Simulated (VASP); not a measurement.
# ZrO2: structure and properties in VASP, part 3 of 5

What structure does ZrO2 take at this level, and what are its properties? The start is a cell from a database of measured crystal structures.

VASP 6.6.1; rev-vdW-DF2; plane waves and PAW (Zr_sv, O).

So far, gap on the k-mesh (eV): 3.42 in steps 2, 3 and 4.

**5. Band structure (rev-vdW-DF2)**

The mesh alone shows little of the dispersion and can miss band extrema, so KPOINTS_OPT adds a path through the symmetry points after the self-consistent cycle.

INCAR reads:

```
SYSTEM = ZrO2
PREC = Accurate
ENCUT = 520
EDIFF = 1E-06
NELM = 100
ISMEAR = 0
SIGMA = 0.05
LREAL = .FALSE.
ALGO = Normal
GGA = MK
AGGAC = 0
LUSE_VDW = .TRUE.
PARAM1 = 0.1234
PARAM2 = 0.711357
ZAB_VDW = -1.8867
LASPH = .TRUE.
NBANDS = 25
LORBIT = 11
LWAVE = .FALSE.
LCHARG = .FALSE.
KPAR = 2
```

POSCAR reads:

```
ZrO2
1.0
    0.0000000000      2.5484470487      2.5484470487
    2.5484470487      0.0000000000      2.5484470487
    2.5484470487      2.5484470487      0.0000000000
Zr O
1 2
Direct
    0.0000000000      0.0000000000      0.0000000000
    0.2500000000      0.2500000000      0.2500000000
    0.7500000000      0.7500000000      0.7500000000
```

KPOINTS reads:

```
Automatic mesh
0
Gamma
7 7 7
0 0 0
```

KPOINTS_OPT reads:

```
Line mode
16
Line-mode
Reciprocal
  0.00000000   0.00000000   0.00000000 GAMMA
  0.50000000   0.00000000   0.50000000 X

  0.50000000   0.00000000   0.50000000 X
  0.50000000   0.25000000   0.75000000 W

  0.50000000   0.25000000   0.75000000 W
  0.37500000   0.37500000   0.75000000 K

  0.37500000   0.37500000   0.75000000 K
  0.00000000   0.00000000   0.00000000 GAMMA

  0.00000000   0.00000000   0.00000000 GAMMA
  0.50000000   0.50000000   0.50000000 L

  0.50000000   0.50000000   0.50000000 L
  0.62500000   0.25000000   0.62500000 U

  0.62500000   0.25000000   0.62500000 U
  0.50000000   0.25000000   0.75000000 W

  0.50000000   0.25000000   0.75000000 W
  0.50000000   0.50000000   0.50000000 L

  0.50000000   0.50000000   0.50000000 L
  0.37500000   0.37500000   0.75000000 K

  0.62500000   0.25000000   0.62500000 U
  0.50000000   0.00000000   0.50000000 X
```

PAW data sets: Zr_sv and O (PBE family, release 64).

Started as:

```
> mpirun -np 2 vasp_std
```

What it wrote:

```text
[... set-up lines as in an earlier step ...]
 entering main loop
       N       E                     dE             d eps       ncg     rms          rms(c)
DAV:   1     0.174106372326E+03    0.17411E+03   -0.13574E+04  1000   0.985E+02
DAV:   2    -0.231522514321E+02   -0.19726E+03   -0.19072E+03  1192   0.290E+02
DAV:   3    -0.302971176211E+02   -0.71449E+01   -0.70858E+01  1477   0.496E+01
DAV:   4    -0.303845869609E+02   -0.87469E-01   -0.87435E-01  1171   0.494E+00
DAV:   5    -0.303858663080E+02   -0.12793E-02   -0.12793E-02  1315   0.491E-01    0.241E+01
DAV:   6    -0.240925355954E+02    0.62933E+01   -0.17120E+01  1104   0.300E+01    0.849E+00
DAV:   7    -0.239896877196E+02    0.10285E+00   -0.74228E-01  1190   0.583E+00    0.683E+00
DAV:   8    -0.239699159740E+02    0.19772E-01   -0.36807E-01  1124   0.483E+00    0.393E+00
DAV:   9    -0.239401785185E+02    0.29737E-01   -0.48048E-02  1032   0.182E+00    0.420E-01
DAV:  10    -0.239402045305E+02   -0.26012E-04   -0.65820E-03  1413   0.628E-01    0.340E-01
DAV:  11    -0.239399814919E+02    0.22304E-03   -0.49681E-04  1071   0.192E-01    0.472E-02
DAV:  12    -0.239399916257E+02   -0.10134E-04   -0.67106E-05  1279   0.591E-02    0.763E-03
DAV:  13    -0.239399916646E+02   -0.38983E-07   -0.19985E-06  1184   0.961E-03
   1 F= -.23939992E+02 E0= -.23939992E+02  d E =-.136147E-36
 Start KPOINTS_OPT (optional k-point list driver)
k-point batch [1-20\160]
       N       E                     dE             ncg
DAV:   1     0.377597755905E+03   -0.11428E+05     1000
DAV:   2    -0.350149594017E+04   -0.38791E+04     1126
DAV:   3    -0.364873193299E+04   -0.14724E+03     1445
DAV:   4    -0.365108225294E+04   -0.23503E+01     1184
DAV:   5    -0.365111074916E+04   -0.28496E-01     1305
DAV:   6    -0.365111140036E+04   -0.65121E-03     1253
DAV:   7    -0.365111142021E+04   -0.19845E-04     1224
DAV:   8    -0.365111142086E+04   -0.65372E-06      971
[...]
k-point batch [141-160\160]
       N       E                     dE             ncg
DAV:   1     0.397585730821E+03   -0.18938E+05     1000
DAV:   2    -0.346280449015E+04   -0.38604E+04     1200
DAV:   3    -0.361726564720E+04   -0.15446E+03     1375
DAV:   4    -0.361909681855E+04   -0.18312E+01     1055
DAV:   5    -0.361912609909E+04   -0.29281E-01     1223
DAV:   6    -0.361912683225E+04   -0.73316E-03     1112
DAV:   7    -0.361912685343E+04   -0.21180E-04     1206
DAV:   8    -0.361912685408E+04   -0.64945E-06      832
```

Run time: 85 s. Hardware: 2 MPI ranks of Intel Xeon Platinum 8488C (Sapphire Rapids), shared host; peak memory 0.66 GiB.

OUTCAR, selected parts (step 5):

```text
   k-points           NKPTS =     20   k-points in BZ     NKDIM =     20   number of bands    NBANDS=     25

   NELECT =      24.0000    total number of electrons

 E-fermi :   7.3928

 k-point     1 :       0.0000    0.0000    0.0000
  band No.  band energies     occupation
    ...
      8       1.8471      2.00000
      9       1.8471      2.00000
     10       6.5032      2.00000
     11       6.5032      2.00000
     12       6.5032      2.00000
     13      10.3695      0.00000
     14      10.3695      0.00000
     15      13.5115      0.00000
     16      16.3621      0.00000
     17      16.3621      0.00000
    ...

Total vdW correction in eV:      3.6163573

  Total       -0.0077084     -0.0077084     -0.0077084      0.0000000     -0.0000000      0.0000000
  in kB       -0.3730958     -0.3730958     -0.3730958      0.0000000     -0.0000000      0.0000000
  external PRESSURE =      -0.3730958 kB  Pullay stress =       0.0000000 kB

 POSITION                                       TOTAL-FORCE (eV/Angst)
 -----------------------------------------------------------------------------------
      0.00000      0.00000      0.00000         0.000000     -0.000000      0.000000
      1.27422      1.27422      1.27422         0.000000      0.000000      0.000000
      3.82267      3.82267      3.82267        -0.000000     -0.000000     -0.000000
 -----------------------------------------------------------------------------------
    total drift:                                0.000000      0.000000      0.000000

  FREE ENERGIE OF THE ION-ELECTRON SYSTEM (eV)
  ---------------------------------------------------
  free  energy   TOTEN  =       -23.9399916646 eV

  energy  without entropy=      -23.9399916646  energy(sigma->0) =      -23.93999166

Total vdW correction in eV:      3.6163325

[... 8 parts as in an earlier step ...]

[... 8 further parts left out ...]
```

This step gave:

```
bands                             : 25
Fermi energy                      : 7.393 eV
pressure                          : -0.03731 GPa
least gap on mesh and path        : 3.330 eV
least direct gap on mesh and path : 3.744 eV
valence top at k                  : 0.5, 0, 0.5
least direct gap at k             : 0.5, 0, 0.5
```

The electronic bands at the labelled points (eV, zero at the valence-band top; v1 is the highest filled band, c1 the lowest empty one):

```
          point     v4     v3     v2     v1    c1    c2    c3    c4
              Γ  -5.19  -0.54  -0.54  -0.54  3.33  3.33  6.47  9.32
0.53 of the way  -3.98  -2.74  -0.61  -0.61  4.02  4.15  7.78  7.78
              X  -3.14  -1.50  -1.50   0.00  3.74  4.70  5.84  7.26
0.53 of the way  -2.89  -1.80  -1.43  -0.11  4.04  4.68  5.95  6.83
              W  -2.37  -2.37  -1.36  -0.20  4.39  4.54  6.28  6.28
0.47 of the way  -2.70  -2.21  -1.28  -0.27  4.18  4.63  6.16  6.55
              K  -3.07  -2.19  -1.20  -0.33  3.98  4.70  6.16  6.69
0.47 of the way  -2.85  -2.58  -2.23  -0.50  3.79  4.51  6.78  7.39
              Γ  -5.19  -0.54  -0.54  -0.54  3.33  3.33  6.47  9.32
0.47 of the way  -3.94  -1.53  -1.24  -1.24  3.98  3.98  6.86  8.73
              L  -2.54  -2.46  -1.63  -1.63  3.96  3.96  6.08  8.42
0.47 of the way  -3.33  -1.91  -1.66  -1.14  3.99  4.29  6.11  7.56
              U  -3.07  -2.19  -1.20  -0.33  3.98  4.70  6.16  6.69
0.47 of the way  -2.75  -2.20  -1.26  -0.28  4.14  4.65  6.16  6.58
              W  -2.37  -2.37  -1.36  -0.20  4.39  4.54  6.28  6.28
0.47 of the way  -3.24  -2.06  -1.18  -1.09  4.10  4.38  6.15  7.21
              L  -2.54  -2.46  -1.63  -1.63  3.96  3.96  6.08  8.42
0.47 of the way  -3.33  -1.91  -1.66  -1.14  3.99  4.29  6.11  7.56
              K  -3.07  -2.19  -1.20  -0.33  3.98  4.70  6.16  6.69
      jump to U  -3.07  -2.19  -1.20  -0.33  3.98  4.70  6.16  6.69
0.53 of the way  -3.13  -1.66  -1.42  -0.06  3.86  4.70  5.89  7.06
              X  -3.14  -1.50  -1.50   0.00  3.74  4.70  5.84  7.26
```

Of the projections kept (Zr, O), the largest for each band there; the rest of the weight can lie on other orbitals:

```
point      v4      v3      v2      v1       c1       c2       c3       c4
    Γ  O 0.66  O 0.98  O 0.98  O 0.98  Zr 1.00  Zr 1.00   O 0.56  Zr 0.70
    X  O 0.91  O 0.75  O 0.75  O 1.00  Zr 0.77  Zr 1.00  Zr 0.88  Zr 0.78
    W  O 0.84  O 0.84  O 0.74  O 1.00  Zr 0.72  Zr 0.96  Zr 0.86  Zr 0.86
    K  O 0.87  O 0.73  O 0.82  O 0.97  Zr 0.79  Zr 0.93  Zr 0.85  Zr 0.83
    Γ  O 0.66  O 0.98  O 0.98  O 0.98  Zr 1.00  Zr 1.00   O 0.56  Zr 0.70
    L  O 0.94  O 0.86  O 0.95  O 0.95  Zr 0.97  Zr 0.97  Zr 0.91  Zr 0.70
```

The path lowers the gap by 0.09 eV against the mesh alone, so a band edge lies off the mesh.

On this path the gap is indirect, 3.33 eV, with the valence top at X and the conduction bottom at Γ. The least direct gap is 3.74 eV.

**6. Total and projected DOS (rev-vdW-DF2)**

Here the states are counted by energy and projected on the atoms. The mesh is finer than in the run before.

Changes to INCAR since step 5:

```diff
@@ -5,3 +5,3 @@
 NELM = 100
-ISMEAR = 0
+ISMEAR = -5
 SIGMA = 0.05
@@ -21 +21,2 @@
 KPAR = 2
+NEDOS = 2001
```

POSCAR is that of step 5.

KPOINTS reads:

```
Automatic mesh
0
Gamma
10 10 10
0 0 0
```

Started as:

```
> mpirun -np 2 vasp_std
```

What it wrote:

```text
[... set-up lines as in an earlier step ...]
 entering main loop
       N       E                     dE             d eps       ncg     rms          rms(c)
DAV:   1     0.170704479834E+03    0.17070E+03   -0.13728E+04  2350   0.985E+02
DAV:   2    -0.228283552015E+02   -0.19353E+03   -0.18727E+03  2773   0.284E+02
DAV:   3    -0.302496994129E+02   -0.74213E+01   -0.73547E+01  3287   0.505E+01
DAV:   4    -0.303833273256E+02   -0.13363E+00   -0.13356E+00  2744   0.596E+00
DAV:   5    -0.303858410019E+02   -0.25137E-02   -0.25135E-02  3059   0.689E-01    0.241E+01
DAV:   6    -0.240875567505E+02    0.62983E+01   -0.16944E+01  2599   0.300E+01    0.844E+00
DAV:   7    -0.239898056696E+02    0.97751E-01   -0.77678E-01  2731   0.589E+00    0.684E+00
DAV:   8    -0.239715239176E+02    0.18282E-01   -0.37925E-01  2621   0.489E+00    0.402E+00
DAV:   9    -0.239402494942E+02    0.31274E-01   -0.51041E-02  2487   0.186E+00    0.431E-01
DAV:  10    -0.239402348763E+02    0.14618E-04   -0.66980E-03  3148   0.639E-01    0.354E-01
DAV:  11    -0.239400042598E+02    0.23062E-03   -0.59769E-04  2594   0.209E-01    0.426E-02
DAV:  12    -0.239400143769E+02   -0.10117E-04   -0.60701E-05  2937   0.549E-02    0.176E-02
DAV:  13    -0.239400139594E+02    0.41757E-06   -0.28373E-06  2752   0.108E-02
   1 F= -.23940014E+02 E0= -.23940014E+02  d E =0.000000E+00
```

Wall time 64 s (2 MPI ranks); peak memory 0.66 GiB; 2.1 min of CPU time.

OUTCAR, selected parts (step 6):

```text
   k-points           NKPTS =     47   k-points in BZ     NKDIM =     47   number of bands    NBANDS=     25

   NELECT =      24.0000    total number of electrons

 E-fermi :   7.0541

 k-point     1 :       0.0000    0.0000    0.0000
  band No.  band energies     occupation
    ...
      8       1.8471      2.00000
      9       1.8471      2.00000
     10       6.5032      2.00000
     11       6.5032      2.00000
     12       6.5032      2.00000
     13      10.3695      0.00000
     14      10.3695      0.00000
     15      13.5116      0.00000
     16      16.3621      0.00000
     17      16.3621      0.00000
    ...

Total vdW correction in eV:      3.6163628

  Total       -0.0064676     -0.0064676     -0.0064676      0.0000000     -0.0000000     -0.0000000
  in kB       -0.3130360     -0.3130360     -0.3130360      0.0000000     -0.0000000     -0.0000000
  external PRESSURE =      -0.3130360 kB  Pullay stress =       0.0000000 kB

 POSITION                                       TOTAL-FORCE (eV/Angst)
 -----------------------------------------------------------------------------------
      0.00000      0.00000      0.00000         0.000000      0.000000      0.000000
      1.27422      1.27422      1.27422        -0.000000     -0.000000      0.000000
      3.82267      3.82267      3.82267         0.000000      0.000000     -0.000000
 -----------------------------------------------------------------------------------
    total drift:                                0.000000      0.000000      0.000000

  FREE ENERGIE OF THE ION-ELECTRON SYSTEM (eV)
  ---------------------------------------------------
  free  energy   TOTEN  =       -23.9400139594 eV

  energy  without entropy=      -23.9400139594  energy(sigma->0) =      -23.94001396

Total vdW correction in eV:      3.6163251

[... 7 parts as in an earlier step ...]

[... 9 further parts left out ...]
```

This step gave:

| Item | Value |
| --- | --- |
| irreducible k-points | 47 |
| Fermi energy | 7.054 eV |
| pressure | -0.03130 GPa |
| valence top at k | 0.5, 0.5, 0 |
| least direct gap at k | 0.5, 0.5, 0 |
| gap on the k-mesh | 3.330 eV |
| least direct gap on the k-mesh | 3.743 eV |

The density of states has structure finer than the step of the table below, so its rows give means over 1 eV, whole bins alone (the curve runs from -12.0 to 11.3 eV). Peaks (eV: height): total -4.6: 4.63, -1.2: 4.92, 4.0: 7.21, 4.3: 4.07; O p -4.6: 2.18, -4.0: 2.00, -1.2: 3.32, -0.8: 2.51; Zr d 4.0: 4.81, 4.5: 3.08, 6.2: 2.84, 7.4: 1.94; Zr p -4.6: 0.0906, -4.0: 0.0591, -3.1: 0.0528, -1.2: 0.0875; Zr s -4.8: 0.0347, -4.0: 0.0986, -3.2: 0.0828, 4.0: 0.0826.

States under -12.0 eV and over 11.3 eV are left out. The density of states by energy, zero at the valence-band top; means over each step; values in states/eV/cell:

```
energy (eV)   total     O p     Zr d     Zr p     Zr s      O s
         -7       0       0        0        0        0        0
         -6  0.0823  0.0349  0.00824   4.7e-4  0.00516   1.8e-4
         -5    1.91   0.886    0.307   0.0333   0.0279  0.00343
         -4    2.46    1.27    0.330   0.0387   0.0499   0.0101
         -3    1.80    1.02    0.154   0.0338   0.0431   0.0178
         -2    2.24    1.40    0.175   0.0425   0.0162   0.0190
         -1    3.21    2.22    0.214   0.0498  0.00834   0.0109
          0   0.281   0.214  0.00571   4.6e-4   1.2e-5  0.00112
          1       0       0        0        0        0        0
          2       0       0        0        0        0        0
          3  0.0164  4.3e-4   0.0126   1.1e-5   7.3e-6        0
          4    3.35   0.323     2.34   0.0121   0.0256  0.00504
          5   0.627  0.0350    0.496  0.00194  0.00195   2.3e-4
          6    1.28  0.0545    0.935  0.00663   4.2e-4   0.0923
          7    2.20   0.284     1.38   0.0187   0.0139   0.0934
          8    2.18   0.484     1.43  0.00680  0.00319   0.0191
          9   0.734   0.179    0.356  0.00514   0.0146   0.0153
         10   0.694   0.152    0.124   0.0130   0.0147   0.0183
```

The gap on this mesh is 3.33 eV. In the top eV of the valence band the largest shares in the PAW spheres are O p 72 %; in the lowest eV of the conduction band, Zr d 69 % and O p 10 %. The rest lies in smaller channels or between the spheres.

**7. Volume scan with rev-vdW-DF2**

An equation of state needs energies on both sides of the minimum, all on one mesh and cutoff.

Changes to INCAR since step 6:

```diff
@@ -5,3 +5,3 @@
 NELM = 100
-ISMEAR = -5
+ISMEAR = 0
 SIGMA = 0.05
@@ -16,3 +16,3 @@
 LASPH = .TRUE.
-NBANDS = 25
+NBANDS = 18
 LORBIT = 11
@@ -21,2 +21,2 @@
 KPAR = 2
-NEDOS = 2001
+ISIF = 2
```

POSCAR reads:

```
ZrO2
1.0
    0.0000000000      2.4964233277      2.4964233277
    2.4964233277      0.0000000000      2.4964233277
    2.4964233277      2.4964233277      0.0000000000
Zr O
1 2
Direct
    0.0000000000      0.0000000000      0.0000000000
    0.2500000000      0.2500000000      0.2500000000
    0.7500000000      0.7500000000      0.7500000000
```

KPOINTS reads:

```
Automatic mesh
0
Gamma
7 7 7
0 0 0
```

Started as:

```
> mpirun -np 2 vasp_std
```

What it wrote:

```text
[... set-up lines as in an earlier step ...]
 entering main loop
       N       E                     dE             d eps       ncg     rms          rms(c)
DAV:   1     0.183086584322E+03    0.18309E+03   -0.14491E+04   720   0.138E+03
DAV:   2    -0.216294955113E+02   -0.20472E+03   -0.19870E+03   880   0.360E+02
DAV:   3    -0.299476618871E+02   -0.83182E+01   -0.82856E+01   990   0.693E+01
DAV:   4    -0.301469609219E+02   -0.19930E+00   -0.19910E+00   944   0.927E+00
DAV:   5    -0.301520538656E+02   -0.50929E-02   -0.50928E-02   940   0.127E+00    0.273E+01
DAV:   6    -0.238870768007E+02    0.62650E+01   -0.24995E+01   746   0.423E+01    0.993E+00
DAV:   7    -0.238690741877E+02    0.18003E-01   -0.12684E+00   954   0.804E+00    0.770E+00
DAV:   8    -0.238407161055E+02    0.28358E-01   -0.21473E-01   730   0.449E+00    0.106E+00
DAV:   9    -0.238353707902E+02    0.53453E-02   -0.34635E-02   848   0.130E+00    0.419E-01
DAV:  10    -0.238359809494E+02   -0.61016E-03   -0.52527E-03   760   0.749E-01    0.275E-01
DAV:  11    -0.238358474365E+02    0.13351E-03   -0.10936E-03   726   0.331E-01    0.884E-02
DAV:  12    -0.238358316764E+02    0.15760E-04   -0.85854E-05   772   0.847E-02    0.113E-02
DAV:  13    -0.238358319903E+02   -0.31396E-06   -0.30306E-06   830   0.161E-02
   1 F= -.23835832E+02 E0= -.23835832E+02  d E =-.488088E-25
```

Wall time 46 s (2 MPI ranks); peak memory 0.62 GiB; 90 s of CPU time.

Parts of OUTCAR (step 7):

```text
   ENCUT  =  520.0 eV  38.22 Ry    6.18 a.u.   6.56  6.56  6.56*2*pi/ulx,y,z

   NELECT =      24.0000    total number of electrons

 E-fermi :   8.0190

 k-point     1 :       0.0000    0.0000    0.0000
  band No.  band energies     occupation
    ...
      8       2.1972      2.00000
      9       2.1972      2.00000
     10       7.1962      2.00000
     11       7.1962      2.00000
     12       7.1962      2.00000
     13      11.2551      0.00000
     14      11.2551      0.00000
     15      14.6903      0.00000
     16      17.8456      0.00000
     17      17.8456      0.00000
    ...

Total vdW correction in eV:      3.5288324

  Total        3.3469236      3.3469236      3.3469236      0.0000000      0.0000000     -0.0000000
  in kB      172.3342883    172.3342883    172.3342883      0.0000000      0.0000000     -0.0000000
  external PRESSURE =     172.3342883 kB  Pullay stress =       0.0000000 kB

 POSITION                                       TOTAL-FORCE (eV/Angst)
 -----------------------------------------------------------------------------------
      0.00000      0.00000      0.00000         0.000000      0.000000     -0.000000
      1.24821      1.24821      1.24821         0.000000     -0.000000     -0.000000
      3.74463      3.74463      3.74463        -0.000000      0.000000      0.000000
 -----------------------------------------------------------------------------------
    total drift:                                0.000000      0.000000      0.000000

  FREE ENERGIE OF THE ION-ELECTRON SYSTEM (eV)
  ---------------------------------------------------
  free  energy   TOTEN  =       -23.8358319903 eV

  energy  without entropy=      -23.8358319903  energy(sigma->0) =      -23.83583199

Total vdW correction in eV:      3.5288263

[... 4 parts as in an earlier step ...]

[... 12 further parts left out ...]
```

The scan keeps the cell's shape and the fractional positions fixed.

Numbers from this step:

* bands: 18
* irreducible k-points: 20
* free energy (TOTEN): -23.84 eV
* Fermi energy: 8.019 eV
* pressure: 17.23 GPa
* valence top at k: -0.4286, 0.4286, 0
* least direct gap at k: 0, 0, 0
* gap on the k-mesh: 3.595 eV
* least direct gap on the k-mesh: 4.059 eV

The pressure here is 17.23 GPa.

(Part 3 of 5 ends here.)

[Lines on the potential files, build, host, timing and source positions are cut from VASP's logs without a mark.]

[Logs are printed without paths, hosts, clocks, repeated set-up lines and the standing remarks that a program may print on its own settings, such as how far it seeks lower states.]

[Hosts, paths, dates, database ids (printed as entryN), source tags and the programs' standing remarks are cut or masked in the printed files.]

[A measured line is paired with the nearest computed mode of its activity, which favours agreement.]

[In band tables of VASP the shares of atoms and orbitals are scaled to a sum of 1 inside the atoms' spheres.]
